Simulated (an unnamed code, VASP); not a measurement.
Si in VASP and in the unnamed code

```xyz
2
Lattice="0.0000 2.7663 2.4803 2.7663 0.0000 2.4803 2.7663 2.7663 0.0000" Properties=species:S:1:pos:R:3 pbc="T T T"
Si    2.7663    2.7663    2.4803
Si    4.1494    4.1494    3.7204
```

Alike in both runs: task single point; functional PBE; k mesh 10 × 10 × 10; occupations gaussian, width 0.05 eV; no spin polarisation.

|  | VASP | unnamed code |
| --- | --- | --- |
| version | VASP 6.6.1 | unnamed code |
| potentials or method | VASP PAW PBE potentials, release 64 (Si), cutoff 520 eV | scalar-relativistic, plane waves, PAW |
| valence electrons in the cell | 8 | 8 |

```tsv
	VASP	unnamed code	unnamed code less VASP
gap on the k mesh at the Fermi level (eV)	none	none	-
pressure (GPa)	7.1	7.2	+0.08
traceless stress, the component that is largest in VASP (GPa)	5.17	5.15	-0.021
```

A gap of «none» marks a metal or a gap that the smearing closes.

Cost of the runs:

- unnamed code: 0.72 s of wall time on 1 thread of an AMD EPYC 9R45 (Zen 5), started by `dft run input.yaml --threads 1 --pin off --max-ram 2048MiB --backend cpu --events-out ev --progress --plain --runs-dir out`.

Each time is that of a single run on a shared host, so it is rough. A run may also have computed things that aren't shown. The unnamed code was a development build. These times show the scale of the cost.
